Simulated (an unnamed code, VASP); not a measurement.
# AlH3 in two plane-wave programs, part 2 of 2

Aim: how closely do two programs agree when they are given the same cell, functional and k mesh? The cell is taken from a series of runs on this material, whose earlier steps may have relaxed, scaled, displaced or heated it; both programs get it as it stands.

VASP 6.6.1 and the unnamed code.

So far. Step 2 (VASP: single point, HSE06): The run ends at a pressure of -1.45 GPa, with forces up to 0.0044 eV/Å.

## Step 3: unnamed code: single point, HSE06

Level of this step: the unnamed code beside VASP: Kohn-Sham DFT, plane waves, HSE06 (unnamed code).

The unnamed code runs on its default PAW (the set named soft_2) files.

The same cell, functional and mesh now go to the unnamed code, which takes its cutoff from its data sets.

The input, input.yaml:

```yaml
crystal:
  lattice:
    - [2.22465, 1.2844022764, 3.9345666667]
    - [-2.22465, 1.2844022764, 3.9345666667]
    - [0.0, -2.5688045527, 3.9345666667]
  atoms:
    - { symbol: Al, position: [0.0, 0.0, 0.0] }
    - { symbol: Al, position: [0.5, 0.5, 0.5] }
    - { symbol: H, position: [0.878, 0.622, 0.25] }
    - { symbol: H, position: [0.25, 0.878, 0.622] }
    - { symbol: H, position: [0.622, 0.25, 0.878] }
    - { symbol: H, position: [0.122, 0.378, 0.75] }
    - { symbol: H, position: [0.75, 0.122, 0.378] }
    - { symbol: H, position: [0.378, 0.75, 0.122] }
kpoints:
  mp_grid: { grid: [4, 4, 4] }
  band_path:
    path:
      - [0.0, 0.0, 0.0]
      - [0.5, 0.5, 0.5]
      - [0.76229103, 0.23770897, 0.5]
      - [0.5, -0.23770897, 0.23770897]
      - [0.5, 0.0, 0.0]
      - [0.36885449, -0.36885449, 0.0]
      - [0.63114551, 0.0, 0.36885449]
      - [0.5, 0.0, 0.5]
      - [0.565572755, 0.0, 0.434427245]
    npoints: 1
hamiltonian:
  xc: hse06
scf:
  occupations: { method: fixed }
  n_extra_bands: 6
output:
  eigenvalues: true
```

Run with:

```
> dft run input.yaml --threads 3 --pin off --max-ram 64512MiB --backend cuda --devices 1 --max-vram 24GiB --events-out ev --progress --plain --runs-dir out
```

Numbers of over 12 decimals in the logs are rounded to 6 here.

Log:

```text
scf.n_extra_bands = 6 over 6 filled bands (N_el = 12.0): the run solves 12 bands
GPUs: using 1 of 1 available (devices: 1).
Engine: dft, x86_64-unknown-linux-gnu
Pseudopotentials: kind: paw
Pseudopotential: Al, paw, valence charge 3, recommended cutoff 420 eV (normal), Al.paw
Pseudopotential: H, paw, valence charge 1, recommended cutoff 420 eV (normal), H.paw
Functional definition: HSE06
  parameter a = 0.25
  parameter omega = 0.11/bohr
  exchange = pbe_x - a*pbe_x_sr(omega) + a*exact_x_sr(omega)
  correlation = pbe_c
davidson cushion auto → on  (no smearing: the cushion is to keep the highest requested band from converging to the state above it; pin scf.eigensolver.cushion to override)
device memory: the entry about to start is reckoned to put 0.9 GiB on a device that reports 72.1 GiB free (of which the cap on the GPU budget leaves the run 24.0 GiB)
GPU FFT provider: cuFFT
GPU libraries: cuBLAS 13.8.2, cuFFT 12.4.0, cuSOLVER 12.3.4
Crystal: 8 atoms, lattice volume = 67.454 Å³
Basis set: ecut = 420 eV, 1309 PW (Γ)
Bands: 12, of which v1, the nominal top of the filled ones, is band 6 counted from 1 (5 counted from 0)
Symmetry: 12 space group operations
Space group: R-3c (ITA 167), of the structure as read, at distance tolerance 4.1e-5 Å
k-points: 13 of 64
Non-local potential: Al, projectors of the file, l = 0: 2, l = 1: 2, l = 2: 1
Non-local potential: H, projectors of the file, l = 0: 2, l = 1: 1
PAW form: soft (Blöchl's): semilocal exchange-correlation on the pseudo side does not see the compensation charge
PAW frozen core: Al, regenerated for the run's functional, and the local potential with it (the file was generated under x = pbe(κ = 0.804, μ = 0.219515), c = pbe(β = 0.066725))
PAW one-centre angular grid: Al, 110 points (default); XC on 64 Gauss nodes
PAW one-centre angular grid: H, 110 points (default); XC on 64 Gauss nodes
Initial density: superposition of atomic densities (neutral atoms: chi_scale 0, normalization atom), corrected by the library's trained network
Initial wavefunctions: pseudopotential atomic-orbital guess
GPU buffer pool allocated for 32768 grid points (all kernels)
GPU transforms: local potential and band sums: pruned to the plane-wave sphere, on 32×32×32
Functional: x = pbe(κ = 0.804, μ = 0.219515), c = pbe(β = 0.066725), warm-up for x = pbe(κ = 0.804, μ = 0.219515) + 0.25 (exact − pbe) at short range (hse, ω = 0.207870 Å⁻¹), c = pbe(β = 0.066725); HSE06 as pw.x's `hse` composes it (authors' and Libxc's form: `xc: wpbeh`)
SCF iter   1: F=—  HF=-1170.252289 eV  |F-HF|=—  |Δ(HF+E_count)|=         —  Δρ=7.98e-4  dr2=3.20e-4  ethr=1.77e-3  ⟨swp⟩=2.0  Hψ=1273  notcnv=0
preconditioner: auto → none  [insulator: Δε(μ)=2.335 eV  Ē_g=10.390 eV  n_scr=14 (ndim 8)  ℏωp=15.7 eV  f_vac=0.000]
SCF iter   2: F=-1170.253041 eV  HF=-1170.252841 eV  |F-HF|=2.01e-4  |Δ(HF+E_count)|=   5.52e-4  Δρ=3.69e-4  dr2=5.00e-5  ethr=2.67e-6  ⟨swp⟩=4.6  Hψ=496  notcnv=0  defer=4
SCF 1 stopped early in 2 iterations: F = -1170.253041 eV  dr2 = 5.00e-5
  greatest PAW one-centre occupation: 0.385 electrons in one spin orbital (limit 2), on the Al atom at site 1 (counted from 0), in its partial waves of l = 0
device memory: the entry about to start is reckoned to put 1.6 GiB on a device that reports 72.2 GiB free (of which the cap on the GPU budget leaves the run 24.0 GiB)
GPU FFT provider: cuFFT
GPU libraries: cuBLAS 13.8.2, cuFFT 12.4.0, cuSOLVER 12.3.4
Initial density: handed on by an earlier stage of this run
Initial wavefunctions: those handed on with the density
GPU buffer pool allocated for 32768 grid points (all kernels)
GPU transforms: local potential and band sums: pruned to the plane-wave sphere, on 32×32×32
Functional: x = pbe(κ = 0.804, μ = 0.219515) + 0.25 (exact − pbe) at short range (hse, ω = 0.207870 Å⁻¹), c = pbe(β = 0.066725); HSE06 as pw.x's `hse` composes it (authors' and Libxc's form: `xc: wpbeh`)
Exchange kernel: α = 0.2500, screened, ω = 0.2079 Å⁻¹, Wigner–Seitz truncation, v(0) = 1039.8279 eV·Å³, q-mesh 4×4×4, nearest image of the exchange supercell L = 17.80 Å, pair-density grid 18×18×18, without the augmentation charges, whose exchange is taken in its separable form by FFT convolution over the k-point mesh (sized by the pseudopotential files, 25×27×27 at the most), smooth part of the exact exchange by density-matrix convolution in up to 1.11 GiB of GPU memory as planned if the GPU has room (build and FFT work areas not counted)
Frozen-core exchange: fock
SCF iter   1: F=—  HF=-1171.400957 eV  |F-HF|=—  |Δ(HF+E_count)|=         —  Δρ=2.49e-3  dr2=5.22e-3  ethr=4.17e-6  ⟨swp⟩=6.8  Hψ=857  notcnv=0
preconditioner: auto → none  [insulator: Δε(μ)=3.420 eV  Ē_g=11.926 eV  n_scr=14 (ndim 8)  ℏωp=15.7 eV  f_vac=0.000]
SCF iter   2: F=—  HF=-1171.398465 eV  |F-HF|=—  |Δ(HF+E_count)|=   2.49e-3  Δρ=1.06e-3  dr2=1.06e-3  ethr=4.17e-6  ⟨swp⟩=4.0  Hψ=571  notcnv=0
SCF iter   3: F=—  HF=-1171.401698 eV  |F-HF|=—  |Δ(HF+E_count)|=   3.23e-3  Δρ=4.01e-4  dr2=1.18e-4  ethr=4.17e-6  ⟨swp⟩=3.0  Hψ=461  notcnv=0
iter 4 solved again at ethr=1.34e-8 eV; its pass at ethr=8.10e-7 eV (dr2=1.61e-6 eV) is discarded
SCF iter   4: F=—  HF=-1171.401663 eV  |F-HF|=—  |Δ(HF+E_count)|=   3.54e-5  Δρ=5.22e-5  dr2=4.98e-6  ethr=1.34e-8  ⟨swp⟩=3.9  Hψ=931  notcnv=0
eigensolver tolerance schedule: the retry pair's looser diagonalisation over-reported the residual by 0.10 of it (diagonalisation noise at 0.10 of the residual, at the tolerance the schedule requests for it); recorded, not acted on — ethr = c·dr2/N_el stays at c = 1.0e-1
SCF iter   5: F=-1171.401690 eV  HF=-1171.401690 eV  |F-HF|=3.19e-7  |Δ(HF+E_count)|=   2.78e-5  Δρ=3.98e-5  dr2=9.88e-7  ethr=1.22e-8  ⟨swp⟩=4.0  Hψ=540  notcnv=0
SCF 2 stopped early in 5 iterations: F = -1171.401690 eV  dr2 = 9.88e-7
  greatest PAW one-centre occupation: 0.380 electrons in one spin orbital (limit 2), on the Al atom at site 1 (counted from 0), in its partial waves of l = 0
hybrid outer 1: dexx = +3.890e-3 eV, tail = 3.55e-6 eV
GPU FFT provider: cuFFT
GPU libraries: cuBLAS 13.8.2, cuFFT 12.4.0, cuSOLVER 12.3.4
GPU buffer pool allocated for 32768 grid points (all kernels)
GPU transforms: local potential and band sums: pruned to the plane-wave sphere, on 32×32×32
Exchange kernel: α = 0.2500, screened, ω = 0.2079 Å⁻¹, Wigner–Seitz truncation, v(0) = 1039.8279 eV·Å³, q-mesh 4×4×4, nearest image of the exchange supercell L = 17.80 Å, pair-density grid 18×18×18, without the augmentation charges, whose exchange is taken in its separable form by FFT convolution over the k-point mesh (sized by the pseudopotential files, 25×27×27 at the most), smooth part of the exact exchange by density-matrix convolution in up to 1.11 GiB of GPU memory as planned if the GPU has room (build and FFT work areas not counted)
Frozen-core exchange: fock
SCF iter   1: F=—  HF=-1171.401717 eV  |F-HF|=—  |Δ(HF+E_count)|=         —  Δρ=1.57e-5  dr2=1.72e-7  ethr=1.48e-7  ⟨swp⟩=2.0  Hψ=364  notcnv=0
preconditioner: auto → none  [insulator: Δε(μ)=3.414 eV  Ē_g=11.932 eV  n_scr=14 (ndim 8)  ℏωp=15.7 eV  f_vac=0.000]
iter 2 solved again at ethr=6.58e-11 eV; its pass at ethr=1.03e-9 eV (dr2=7.90e-9 eV) is discarded
SCF iter   2: F=-1171.401717 eV  HF=-1171.401717 eV  |F-HF|=2.36e-9  |Δ(HF+E_count)|=   2.13e-8  Δρ=4.82e-6  dr2=1.07e-8  ethr=6.58e-11  ⟨swp⟩=2.2  Hψ=894  notcnv=0
SCF 3 converged in 2 iterations: F = -1171.401717 eV  dr2 = 1.07e-8
  greatest PAW one-centre occupation: 0.380 electrons in one spin orbital (limit 2), on the Al atom at site 0 (counted from 0), in its partial waves of l = 0
hybrid outer 2: dexx = +2.495e-8 eV, tail = 2.24e-8 eV, Δε = 5.19e-4 eV (about 6.14e-5 eV left of the loop's levels)
device memory: the entry about to start is reckoned to put 0.4 GiB on a device that reports 72.0 GiB free (of which the cap on the GPU budget leaves the run 24.0 GiB)
NSCF: frozen V_eff on 9 k-points, pencils in batches of 32, up to order 56
hybrid SCF converged: 2 outer / 7 inner (+2 warm-up), last move |dexx| = 2.50e-8 eV, tail = 2.24e-8 eV
Stability not checked: this state was not tested for a lower state beside it, because the functional holds exact exchange (a hybrid, or Hartree-Fock), whose exchange loop this test does not read (fock_operator; see scf.lower_state_search)
Free energy (F): -1171.401717 eV
Frozen-core exchange: fock
Harris-Foulkes:  -1171.401717 eV  (|F-HF|=2.36e-9)
Internal energy: -1171.401717 eV  (E = F + TS)
E sigma→0 (E₀):  -1171.401717 eV
Fermi energy:    0.346309 eV
--- Per-component energies (eV) ---
  E_band       = -37.169597
  E_kinetic    = 133.753805
  E_local      = -93.953544  (includes V_loc(G=0)·N_el)
  E_nonlocal   = 27.282942
  E_hartree    = 24.490962
  E_xc         = -110.347971
  E_vxc        = -105.626774  (∫ρ·V_xc dr)
  E_exx        = -18.746883  (= α·E_x^exact, valence–valence)
  E_paw        = -944.623874  (= ΣΔE_a)
  E_vpaw       = -10.106399  (= ΣTr[D̂ρ^β])
  E_aug_tail   = -0.007708  (compensation charges beyond the density's cutoff)
  E_ewald      = -189.159750
  E_core_change = -0.089696  (= ΣΔE_core)
  E_smearing   = -0.000000  (= −TS)
  E_closure    = -0.000000  (closes the sum)
  Σ components = -1171.401717   (vs F -1171.401717, Δ=0.00e0)
--- Band table (eV; the first three rows and the last of 13) ---
  k-point 0: bands = [... 2 lower, -1.5946, -1.5946, 0.2535, 0.2535, 3.7600, 7.4787, 7.5859, 7.5859, ... 2 higher]
  k-point 1: bands = [... 2 lower, -2.0024, -1.6749, -0.4469, -0.1915, 4.8199, 6.6520, 7.5296, 8.0555, ... 2 higher]
  k-point 2: bands = [... 2 lower, -1.5137, -1.5137, -1.1173, -1.1173, 5.5023, 5.5023, 9.2978, 9.2978, ... 2 higher]
  k-point 12: bands = [... 2 lower, -1.0129, -1.0129, -1.0129, -1.0129, 6.4549, 6.4549, 10.0926, 10.0926, ... 2 higher]
```

Run time: 11 s. Hardware: 1 × NVIDIA H100 80GB HBM3 (shared by up to 3 runs) with 3 threads of AMD EPYC 7R13 (Zen 3), shared host.

## Step 4: Differences

Known differences besides the potentials themselves: exact exchange at q = 0 is treated differently, which shows on coarse meshes; VASP keeps PBE cores, the unnamed code makes them for the functional; fixed occupations in the unnamed code, narrow Gaussian smearing in VASP; the cutoff is 420 eV in the unnamed code and 400 eV in VASP; VASP takes a coarser grid for exact exchange (PRECFOCK = Fast). Total energies have different zeros and are not compared.

The two programs side by side:

```
              quantity  unnamed  VASP  difference
gap on the k mesh (eV)   3.414  3.333      +0.081
```

A gap on the mesh is an upper bound, since the band edges may lie between its points.

## Step 5: What came out

| Property | Result |
| --- | --- |
| difference in gap on the k mesh (single point, HSE06) | 0.081 eV |

In words: The difference in gap on the k mesh is 0.081 eV (single point, HSE06), at about the 0.08 eV picked in this series as the mark of a large difference. What causes the difference of the single point, HSE06 pair stays open here. How closely two codes agree says nothing of how well the functional describes the real material.

[Lines on the potential files, build, host, timing and source positions are cut from VASP's logs without a mark.]

[Logs are printed without paths, hosts, clocks, repeated set-up lines and the standing remarks that a program may print on its own settings, such as how far it seeks lower states.]

[Hosts, paths, dates, database ids (printed as entryN), source tags and the programs' standing remarks are cut or masked in the printed files.]

[VASP runs that did not converge can be left out without a line of their own.]
